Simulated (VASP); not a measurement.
# BaGa2H2 (P-3m1) in VASP: notebook, part 2 of 2

VASP 6.6.1.

## (3) Single point, r2SCAN (18.02 Å³/atom)

This run uses another cell than the first one, of 18.02 Å³/atom.

The input, POSCAR:

```
BaGa2H2
1.0
    4.5460946144      0.0000000000      0.0000000000
   -2.2730473072      3.9370334241      0.0000000000
    0.0000000000      0.0000000000      5.0340927076
Ba Ga H
1 2 2
Direct
    0.0000000000      0.0000000000      0.0000000000
    0.3333333333      0.6666666667      0.4680703899
    0.6666666667      0.3333333333      0.5319296101
    0.3333333333      0.6666666667      0.1348771475
    0.6666666667      0.3333333333      0.8651228525
```

The input, INCAR.step1:

```
SYSTEM = BaGa2H2
  PREC = Accurate
  ENCUT = 520
  ISMEAR = 0
  SIGMA = 0.1
  LREAL = .FALSE.
  LASPH = .TRUE.
  NELM = 80
  NBANDS = 27
  GGA = PE
  ALGO = Normal
  EDIFF = 1E-4
  LWAVE = .TRUE.
  LCHARG = .FALSE.
```

The input, INCAR.step2:

```
SYSTEM = BaGa2H2
  PREC = Accurate
  ENCUT = 520
  EDIFF = 1E-6
  ISMEAR = 0
  SIGMA = 0.1
  LREAL = .FALSE.
  LASPH = .TRUE.
  NELM = 80
  ALGO = Normal
  ISIF = 2
  LWAVE = .FALSE.
  LCHARG = .FALSE.
  METAGGA = R2SCAN
  LMIXTAU = .TRUE.
  NBANDS = 27
  ISTART = 1
```

The input, KPOINTS:

```
regular mesh
0
G
  9 9 8
  0 0 0
```

Potentials or basis: VASP PAW PBE potentials, release 64 (Ba_sv, Ga_d, H).

On the command line:

```console
$ cat potpaw_PBE.64/Ba_sv/POTCAR potpaw_PBE.64/Ga_d/POTCAR potpaw_PBE.64/H/POTCAR > POTCAR
$ cp INCAR.step1 INCAR
$ mpirun -np 1 vasp_std > vasp.out
$ cp INCAR.step2 INCAR
$ mpirun -np 1 vasp_std > vasp.out
```

OUTCAR:

```text
SYSTEM = BaGa2H2
   PREC = Accurate
   ENCUT = 520
   EDIFF = 1E-6
   ISMEAR = 0
   LREAL = .FALSE.
   LASPH = .TRUE.
   NELM = 80
   ISIF = 2
   METAGGA = R2SCAN
   ISTART = 1

 ion  position               nearest neighbor table
   1  0.000  0.000  0.000-   4 2.71   5 2.71   5 2.71   4 2.71   5 2.71   4 2.71   2 3.53   3 3.53
                             2 3.53   3 3.53   3 3.53   2 3.53   3 3.75   2 3.75   3 3.75   2 3.75
   2  0.333  0.667  0.468-   4 1.68   3 2.64   3 2.64   3 2.64   1 3.53   1 3.53   1 3.53   1 3.75
                             1 3.75   1 3.75
   3  0.667  0.333  0.532-   5 1.68   2 2.64   2 2.64   2 2.64   1 3.53   1 3.53   1 3.53   1 3.75
                             1 3.75   1 3.75
   4  0.333  0.667  0.135-   2 1.68   1 2.71   1 2.71   1 2.71
   5  0.667  0.333  0.865-   3 1.68   1 2.71   1 2.71   1 2.71

  LATTYP: Found a hexagonal cell.
 ALAT       =     4.5460946144
 C/A-ratio  =     1.1073444648

  Lattice vectors:

 A1 = (   4.5460946144,   0.0000000000,   0.0000000000)
 A2 = (  -2.2730473072,   3.9370334241,   0.0000000000)
 A3 = (   0.0000000000,   0.0000000000,   5.0340927076)

Analysis of symmetry for initial positions (statically):
=====================================================================
 Subroutine PRICEL returns:
 Original cell was already a primitive cell.

 Routine SETGRP: Setting up the symmetry group for a
 hexagonal supercell.

 Subroutine GETGRP returns: Found 12 space group operations
 (whereof 12 operations were pure point group operations)
 out of a pool of 24 trial point group operations.

The static configuration has the point symmetry D_3d.

Analysis of symmetry for dynamics (positions and initial velocities):
=====================================================================
 Subroutine PRICEL returns:
 Original cell was already a primitive cell.

 Routine SETGRP: Setting up the symmetry group for a
 hexagonal supercell.

 Subroutine GETGRP returns: Found 12 space group operations
 (whereof 12 operations were pure point group operations)
[... 131 lines left out ...]
  Thomas-Fermi vector in A             =   2.362656
   LORBIT       =      0    0 simple, 1 ext, 2 COOP (PROOUT), +10 PAW based schemes
   METAGGA = R2SCAN    functional components
   LHFCALC =     F    Hartree Fock is set to
   AEXX    =    0.0000 exact exchange contribution
   IVDW    =     0    specifies the selected vdW correction
   LEPSILON=     F    determine dielectric tensor
   LRPA    =     F    only Hartree local field effects (RPA)
 non-spin polarized calculation
 Gauss-broadening in eV      SIGMA  =   0.10
  energy-cutoff  :      520.00
  volume of cell :       90.10
 maximum number of plane-waves:      2473
 NGX is ok and might be reduce to    36
   NGX = 17   NGY = 17   NGZ = 19

 number of electron      37.9999978 magnetization

 Free energy of the ion-electron system (eV)
  ---------------------------------------------------
  ext. energy  EPLUGINS =         0.00000000
  ---------------------------------------------------
  free energy    TOTEN  =       -58.89917776 eV

  energy without entropy =      -58.89852060  energy(sigma->0) =      -58.89884918

 E-fermi :   3.6216     XC(G=0): -10.2228

 val. band max:        3.5409237317   @ k =   0.4444   0.0000   0.0000
 cond. band min:       3.7253443568   @ k =   0.0000   0.0000   0.3750
 fundamental gap:      0.1844206252
 Fermi energy:         3.6215743490

 k-point     1 :       0.0000    0.0000    0.0000
  band No.  band energies     occupation
      1     -25.5969      2.00000
      2     -11.7530      2.00000
      3     -11.6175      2.00000
      4     -11.6175      2.00000
      5     -11.6137      2.00000
      6     -11.6137      2.00000
[... 709 lines left out ...]
     26       8.6994      0.00000
     27      10.1091      0.00000

 [... further k-points ...]

------------------------ aborting loop because EDIFF is reached ----------------------------------------

  FORCE on cell =-STRESS in cart. coord.  units (eV):
  Direction    XX          YY          ZZ          XY          YZ          ZX
  --------------------------------------------------------------------------------------
  -------------------------------------------------------------------------------------
  Total       -0.4535420     -0.4535420     -0.4228052      0.0000000     -0.0000000      0.0000000
  in kB       -8.0649059     -8.0649059     -7.5183433      0.0000000     -0.0000000      0.0000000
  external PRESSURE =      -7.8827184 kB  Pullay stress =       0.0000000 kB

 VOLUME and BASIS-vectors are now :
 -----------------------------------------------------------------------------
  energy-cutoff  :      520.00
  volume of cell :       90.10
      direct lattice vectors                 reciprocal lattice vectors
     4.546094614  0.000000000  0.000000000     0.219969025  0.126999176  0.000000000
    -2.273047307  3.937033424  0.000000000     0.000000000  0.253998352  0.000000000
     0.000000000  0.000000000  5.034092708     0.000000000  0.000000000  0.198645527

 POSITION                                       TOTAL-FORCE (eV/Angst)
 -----------------------------------------------------------------------------------
      0.00000      0.00000      0.00000         0.000000      0.000000      0.000000
     -0.00000      2.62469      2.35631        -0.000000      0.000000      0.027060
      2.27305      1.31234      2.67778        -0.000000     -0.000000     -0.027060
     -0.00000      2.62469      0.67898         0.000000      0.000000     -0.000817
      2.27305      1.31234      4.35511         0.000000     -0.000000      0.000817
 -----------------------------------------------------------------------------------
    total drift:                                0.000000      0.000000     -0.000000

  FREE ENERGIE OF THE ION-ELECTRON SYSTEM (eV)
  ---------------------------------------------------
  free  energy   TOTEN  =       -58.8991777566 eV

  energy  without entropy=      -58.8985205979  energy(sigma->0) =      -58.89884918
```

Wall time 6.6 min (1 thread of Intel Xeon Platinum 8375C at 2.90GHz (Ice Lake), shared host); peak memory 0.37 GiB.

Results:

* Free energy: -58.8992 eV
* Pressure: -0.8 GPa
* Largest force: 0.027 eV/Å
* Band gap on the k mesh: zero (bands 19 and 20 overlap by 0.39 eV)

Forces on the atoms (eV/Å):
```
Ba   0.000  0.000  0.000
Ga   0.000  0.000  0.027
Ga   0.000  0.000 -0.027
H    0.000  0.000 -0.001
H    0.000  0.000  0.001
```

Levels at points of the mesh, in eV from the Fermi level:
```tsv
k point	band 15	band 16	band 17	band 18	band 19	band 20	band 21	band 22	band 23	band 24
(0.00, 0.00, 0.00)	-9.77	-5.20	-3.63	-0.53	-0.53	0.34	3.56	3.81	3.81	3.98
(0.00, 0.00, 0.50)	-8.74	-6.93	-2.64	0.11	0.31	0.31	1.49	1.49	2.19	2.19
```

Caveat: the PAW data sets were made with another functional, which shifts forces and pressure a little; spin-orbit coupling is left out, which moves the levels of the heavy elements.

## (4) Single point, r2SCAN (18.55 Å³/atom)

This run uses another cell than the first one, of 18.55 Å³/atom.

The input, POSCAR:

```
BaGa2H2
1.0
    4.5770121982      0.0000000000      0.0000000000
   -2.2885060991      3.9638088371      0.0000000000
    0.0000000000      0.0000000000      5.1109619803
Ba Ga H
1 2 2
Direct
    0.0000000000      0.0000000000      0.0000000000
    0.3333333333      0.6666666667      0.4678417632
    0.6666666667      0.3333333333      0.5321582368
    0.3333333333      0.6666666667      0.1384156537
    0.6666666667      0.3333333333      0.8615843463
```

The input, INCAR.step1:

```
ALGO     = Normal         # electronic algorithm
EDIFF    = 1E-4           # SCF threshold, eV
ENCUT    = 520            # plane-wave cutoff, eV
GGA      = PE             # functional
ISMEAR   = 0              # smearing method
LASPH    = True           # aspherical terms in the spheres
LCHARG   = False          # write CHGCAR
LREAL    = False          # projectors in reciprocal space
LWAVE    = True           # write WAVECAR
NBANDS   = 27             # bands
NELM     = 100            # most SCF steps
PREC     = Accurate       # precision mode
SIGMA    = 0.1            # smearing width, eV
```

The input, INCAR.step2:

```
ALGO     = Normal         # electronic algorithm
EDIFF    = 1E-6           # SCF threshold, eV
ENCUT    = 520            # plane-wave cutoff, eV
ISIF     = 2              # what is computed and relaxed
ISMEAR   = 0              # smearing method
ISTART   = 1            
LASPH    = True           # aspherical terms in the spheres
LCHARG   = False          # write CHGCAR
LMIXTAU  = True         
LREAL    = False          # projectors in reciprocal space
LWAVE    = False          # write WAVECAR
METAGGA  = R2SCAN         # meta-GGA
NBANDS   = 27             # bands
NELM     = 100            # most SCF steps
PREC     = Accurate       # precision mode
SIGMA    = 0.1            # smearing width, eV
```

The input, KPOINTS:

```
k-points
0
Gamma
  9 9 8
```

On the command line:

```console
$ cat potpaw_PBE.64/Ba_sv/POTCAR potpaw_PBE.64/Ga_d/POTCAR potpaw_PBE.64/H/POTCAR > POTCAR
$ cp INCAR.step1 INCAR
$ mpirun -np 1 vasp_std > vasp.out
$ cp INCAR.step2 INCAR
$ mpirun -np 1 vasp_std > vasp.out
```

Wall time 7.1 min (1 thread of Intel Xeon Platinum 8375C at 2.90GHz (Ice Lake), shared host); peak memory 0.37 GiB.

Results (log left out):

| Property | Result |
| --- | --- |
| Free energy | -58.8771 eV |
| Pressure | -1.9 GPa |
| Largest force | 0.032 eV/Å |
| Band gap on the k mesh | zero (bands 19 and 20 overlap by 0.37 eV) |

Forces in eV/Å, atoms in the order of the input:
```
Ba   0.000  0.000  0.000
Ga   0.000  0.000  0.032
Ga   0.000  0.000 -0.032
H    0.000  0.000  0.004
H    0.000  0.000 -0.004
```

Stress tensor (GPa, compression positive):
```
-1.88  0.00  0.00
 0.00 -1.88  0.00
 0.00  0.00 -1.98
```

Levels at points of the mesh, in eV from the Fermi level:
```csv
k point,band 16,band 17,band 18,band 19,band 20,band 21,band 22,band 23
"(0.00, 0.00, 0.00)",-5.25,-3.63,-0.50,-0.50,0.28,3.43,3.75,3.75
"(0.00, 0.00, 0.50)",-6.88,-2.64,0.01,0.30,0.30,1.48,1.48,2.16
```

Caveat: the PAW data sets were made with another functional, which shifts forces and pressure a little; spin-orbit coupling is left out, which moves the levels of the heavy elements.

## (5) Overview

```tsv
cell	gap on the mesh (eV)	pressure (GPa)	largest force (eV/Å)
a = 4.514, b = 4.514, c = 4.957 Å, angles 90.0, 90.0, 120.0°, 5 atoms, atomic positions A	none	0.5	0.03
a = 4.546, b = 4.546, c = 5.034 Å, angles 90.0, 90.0, 120.0°, 5 atoms, atomic positions B	none	-0.8	0.03
a = 4.577, b = 4.577, c = 5.111 Å, angles 90.0, 90.0, 120.0°, 5 atoms, atomic positions C	none	-1.9	0.03
```

Alike in all rows: task single point; level r2SCAN; potentials or basis VASP PAW PBE potentials, release 64 (Ba_sv, Ga_d, H); no spin polarisation; k mesh 9 × 9 × 8; cutoff (eV) 520; smearing gaussian 0.1 eV.

Caveats: the PAW data sets were made with another functional, which shifts forces and pressure a little; spin-orbit coupling is left out, which moves the levels of the heavy elements.

Absolute energies hang on the potentials; compare differences alone.

The gap in the log of VASP goes by the Fermi energy; the results here count the filled bands.